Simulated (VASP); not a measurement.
# Pt2W (Immm) in VASP: a series of runs, part 2 of 2

VASP 6.6.1. Earlier steps stand in the parts before.

### Step 4. Single point, r2SCAN

This run uses another cell than the first one, of 15.83 Å³/atom.

Contents of POSCAR:

```
Pt2W
1.0
   -1.4046100033      2.0082875996      4.2079172674
    1.4046100033     -2.0082875996      4.2079172674
    1.4046100033      2.0082875996     -4.2079172674
Pt W
2 1
Direct
    0.3367753000      0.3367753000      0.0000000000
    0.6632247000      0.6632247000      0.0000000000
    0.0000000000      0.0000000000      0.0000000000
```

Contents of INCAR.step1:

```
PREC = Accurate
ENCUT = 520
ISMEAR = -1
SIGMA = 0.05
LREAL = False
LASPH = True
NELM = 80
NBANDS = 24
GGA = PE
ALGO = Normal
EDIFF = 1E-4
LWAVE = True
LCHARG = False
```

Contents of INCAR.step2:

```
PREC = Accurate
ENCUT = 520
EDIFF = 1E-6
ISMEAR = -1
SIGMA = 0.05
LREAL = False
LASPH = True
NELM = 80
ALGO = Normal
ISIF = 2
LWAVE = False
LCHARG = False
METAGGA = R2SCAN
LMIXTAU = True
NBANDS = 24
ISTART = 1
```

Contents of KPOINTS:

```
Automatic mesh
0
Gamma
  12 12 12
```

Potentials or basis: VASP PAW PBE potentials, release 64 (Pt, W_sv).

Launch:

```console
$ cat potpaw_PBE.64/Pt/POTCAR potpaw_PBE.64/W_sv/POTCAR > POTCAR
$ cp INCAR.step1 INCAR
$ mpirun -np 1 vasp_std > vasp.out
$ cp INCAR.step2 INCAR
$ mpirun -np 1 vasp_std > vasp.out
```

OUTCAR:

```text
PREC = Accurate
   ENCUT = 520
   EDIFF = 1E-6
   ISMEAR = -1
   LREAL = False
   LASPH = True
   NELM = 80
   ISIF = 2
   METAGGA = R2SCAN
   ISTART = 1

 ion  position               nearest neighbor table
   1  0.337  0.337  0.000-   2 2.75   3 2.81   3 2.81   3 2.81   3 2.81   3 2.83   2 2.85   2 2.85
                             2 2.85   2 2.85
   2  0.663  0.663  0.000-   1 2.75   3 2.81   3 2.81   3 2.81   3 2.81   3 2.83   1 2.85   1 2.85
                             1 2.85   1 2.85
   3  0.000  0.000  0.000-   2 2.81   2 2.81   2 2.81   1 2.81   2 2.81   1 2.81   1 2.81   1 2.81
                             1 2.83   2 2.83

[... 847 lines left out ...]
  --------------------------------------------------------------------------------------
  -------------------------------------------------------------------------------------
  Total       -3.0559132     -3.5450493     -3.3879297     -0.0000000      0.0000000      0.0000000
  in kB     -103.1199638   -119.6255674   -114.3236615     -0.0000000      0.0000000      0.0000000
  external PRESSURE =    -112.3563975 kB  Pullay stress =       0.0000000 kB

 VOLUME and BASIS-vectors are now :
 -----------------------------------------------------------------------------
  energy-cutoff  :      520.00
  volume of cell :       47.48
      direct lattice vectors                 reciprocal lattice vectors
    -1.404610003  2.008287600  4.207917267     0.000000000  0.248968325  0.118823629
     1.404610003 -2.008287600  4.207917267     0.355970696  0.000000000  0.118823629
     1.404610003  2.008287600 -4.207917267     0.355970696  0.248968325  0.000000000

 POSITION                                       TOTAL-FORCE (eV/Angst)
 -----------------------------------------------------------------------------------
      0.00000      0.00000      2.83425         0.000000      0.000000      0.078699
      0.00000      0.00000      5.58159        -0.000000     -0.000000     -0.078699
      0.00000      0.00000      0.00000        -0.000000     -0.000000     -0.000000
 -----------------------------------------------------------------------------------
    total drift:                               -0.000000     -0.000000      0.000000

  FREE ENERGIE OF THE ION-ELECTRON SYSTEM (eV)
  ---------------------------------------------------
  free  energy   TOTEN  =      -155.3232980112 eV

  energy  without entropy=     -155.3099155061  energy(sigma->0) =     -155.31660676
```

OUTCAR.step1:

```text
PREC = Accurate
   ENCUT = 520
   ISMEAR = -1
   LREAL = False
   LASPH = True
   NELM = 80
[... 875 lines left out ...]
      0.00000      0.00000      2.83425        -0.000000     -0.000000      0.053923
      0.00000      0.00000      5.58159         0.000000      0.000000     -0.053923
      0.00000      0.00000      0.00000        -0.000000     -0.000000     -0.000000
 -----------------------------------------------------------------------------------
    total drift:                               -0.000000     -0.000000      0.000000

  FREE ENERGIE OF THE ION-ELECTRON SYSTEM (eV)
  ---------------------------------------------------
  free  energy   TOTEN  =       -26.1673911785 eV

  energy  without entropy=      -26.1539051581  energy(sigma->0) =      -26.16064817
```

Run time: 42 min. Hardware: 1 thread of Oxide Virtual Turin-like, shared host; peak memory 0.41 GiB.

Results:

* Free energy: -155.3233 eV
* Pressure: -11.2 GPa
* Largest force: 0.079 eV/Å
* Band gap on the k mesh: zero (bands 17 and 18 overlap by 2.28 eV)

Forces in eV/Å, atoms in the order of the input:
```
Pt   0.000  0.000  0.079
Pt   0.000  0.000 -0.079
W    0.000  0.000  0.000
```

Caveat: the cell stands under tension; the PAW data sets were made with another functional, which shifts forces and pressure a little; spin-orbit coupling is left out, which moves the levels of the heavy elements.

### Step 5. Single point, r2SCAN

This run uses another cell than the first one, of 16.13 Å³/atom.

Contents of POSCAR:

```
Pt2W
1.0
   -1.4135568051      2.0210795852      4.2347200109
    1.4135568051     -2.0210795852      4.2347200109
    1.4135568051      2.0210795852     -4.2347200109
Pt W
2 1
Direct
    0.3367753000      0.3367753000      0.0000000000
    0.6632247000      0.6632247000      0.0000000000
    0.0000000000      0.0000000000      0.0000000000
```

Contents of INCAR.step1:

```
SYSTEM = Pt2W
  PREC = Accurate
  ENCUT = 520
  ISMEAR = -1
  SIGMA = 0.05
  LREAL = .False.
  LASPH = .True.
  NELM = 100
  NBANDS = 24
  GGA = PE
  ALGO = Normal
  EDIFF = 1E-4
  LWAVE = .True.
  LCHARG = .False.
```

Contents of INCAR.step2:

```
SYSTEM = Pt2W
  PREC = Accurate
  ENCUT = 520
  EDIFF = 1E-6
  ISMEAR = -1
  SIGMA = 0.05
  LREAL = .False.
  LASPH = .True.
  NELM = 100
  ALGO = Normal
  ISIF = 2
  LWAVE = .False.
  LCHARG = .False.
  METAGGA = R2SCAN
  LMIXTAU = .True.
  NBANDS = 24
  ISTART = 1
```

Contents of KPOINTS:

```
Automatic mesh
0
Gamma
  12 12 12
  0 0 0
```

Launch:

```console
$ cat potpaw_PBE.64/Pt/POTCAR potpaw_PBE.64/W_sv/POTCAR > POTCAR
$ cp INCAR.step1 INCAR
$ mpirun -np 1 vasp_std > vasp.out
$ cp INCAR.step2 INCAR
$ mpirun -np 1 vasp_std > vasp.out
```

Wall time 40 min (1 thread of Oxide Virtual Turin-like, shared host); peak memory 0.41 GiB.

The run converged. Its results:

- Free energy: -155.2460 eV
- Pressure: -15.9 GPa
- Largest force: 0.118 eV/Å
- Band gap on the k mesh: zero (bands 17 and 18 overlap by 2.22 eV)

Forces in eV/Å, atoms in the order of the input:
```
Pt   0.000  0.000  0.118
Pt   0.000  0.000 -0.118
W    0.000  0.000  0.000
```

Stress tensor (GPa, compression positive):
```
-14.95   0.00   0.00
  0.00 -16.70   0.00
  0.00   0.00 -16.17
```

Levels at points of the mesh, in eV from the Fermi level:
```
           k point  band 15  band 16  band 17  band 18  band 19  band 20
(0.00, 0.00, 0.00)    -2.18    -2.05    -1.33    -0.81     1.51     2.48
(0.50, 0.00, 0.00)    -2.17    -1.71    -1.17    -0.58     0.89     1.53
(0.00, 0.50, 0.00)     0.22     0.35     0.75     1.50     1.56     1.78
(0.50, 0.50, 0.00)    -0.71    -0.55    -0.42     0.62     1.14     2.95
(0.50, 0.50, 0.50)    -2.00    -1.85    -1.08     1.52     1.71     1.73
```

Caveat: the cell stands under tension; the PAW data sets were made with another functional, which shifts forces and pressure a little; spin-orbit coupling is left out, which moves the levels of the heavy elements.

### Step 6. Overview

| level | potentials or basis | cell | gap on the mesh (eV) | pressure (GPa) | largest force (eV/Å) |
| --- | --- | --- | --- | --- | --- |
| r2SCAN | VASP PAW PBE potentials, release 64 (Pt, W_sv) | a = 4.774 Å, angles 146.5, 131.3, 60.4°, 3 atoms | none | 6.8 | 0.06 |
| LDA | VASP PAW LDA potentials, release 64 (Pt, W_sv) | a = 4.806 Å, angles 146.5, 131.3, 60.4°, 3 atoms | none | -9.4 | 0.02 |
| r2SCAN | VASP PAW PBE potentials, release 64 (Pt, W_sv) | a = 4.870 Å, angles 146.5, 131.3, 60.4°, 3 atoms | none | -11.2 | 0.08 |
| r2SCAN | VASP PAW PBE potentials, release 64 (Pt, W_sv) | a = 4.901 Å, angles 146.5, 131.3, 60.4°, 3 atoms | none | -15.9 | 0.12 |

Alike in all rows: task single point; no spin polarisation; k mesh 12 × 12 × 12; cutoff (eV) 520; smearing fermi-dirac 0.05 eV.

Caveats: spin-orbit coupling is left out, which moves the levels of the heavy elements; the PAW data sets were made with another functional, which shifts forces and pressure a little (at least some runs); the cell stands under tension (at least some runs); the cell stands under pressure (at least some runs).

Absolute energies hang on the potentials; compare differences alone.
